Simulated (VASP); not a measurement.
Write the native input for VASP 6.6.1 that does the following.

| Item | Value |
| --- | --- |
| Task | single point |
| Functional | PBEsol |
| Potentials or basis | VASP PAW PBE potentials, release 64 (Ti_sv, Au) |
| Cutoff | 520 eV |
| k mesh | 10 × 10 × 10 |
| Occupations | fermi-dirac, width 0.08 eV |
| Spin | no spin polarisation |
| Dipole correction | no |
| Further INCAR settings | ALGO = Normal; EDIFF = 1e-07; NBANDS = 18 |

The structure of TiAu lies in POSCAR:

```
TiAu
1.0
    3.2321604158      0.0000000000      0.0000000000
    0.0000000000      3.2321604158      0.0000000000
    0.0000000000      0.0000000000      3.2321604158
Ti Au
1 1
Direct
    0.5000000000      0.5000000000      0.5000000000
    0.0000000000      0.0000000000      0.0000000000
```

These files were run (other wordings do the same):

INCAR

```
SYSTEM = TiAu
PREC     = Accurate       ! precision mode
ENCUT    = 520            ! plane-wave cutoff, eV
EDIFF    = 1E-7           ! SCF threshold, eV
ISMEAR   = -1             ! smearing method
SIGMA    = 0.08           ! smearing width, eV
LREAL    = .FALSE.        ! projectors in reciprocal space
LASPH    = .TRUE.         ! aspherical terms in the spheres
NELM     = 100            ! most SCF steps
ALGO     = Normal         ! electronic algorithm
ISIF     = 2              ! what is computed and relaxed
LWAVE    = .FALSE.        ! write WAVECAR
LCHARG   = .TRUE.         ! write CHGCAR
GGA      = PS             ! functional
LELF     = .TRUE.         ! ELF
LVHAR    = .TRUE.       
NBANDS   = 18             ! bands
```

KPOINTS

```
Automatic mesh
0
G
  10 10 10
  0 0 0
```

Potentials or basis: VASP PAW PBE potentials, release 64 (Ti_sv, Au).

Launch:

```bash
$ cat potpaw_PBE.64/Ti_sv/POTCAR potpaw_PBE.64/Au/POTCAR > POTCAR
$ mpirun -np 1 vasp_std > vasp.out
```

It gave:

- Pressure: -2.1 GPa
- Band gap on the k mesh: zero (an odd number of electrons rules out a gap without spin polarisation)

Caveat: the PAW data sets were made with another functional, which shifts forces and pressure a little; spin-orbit coupling is left out, which moves the levels of the heavy elements.

Run time: 14 s on 1 thread of Intel(R) Xeon(R) Platinum 8488C (Sapphire Rapids) (shared host), peak memory 0.16 GiB.
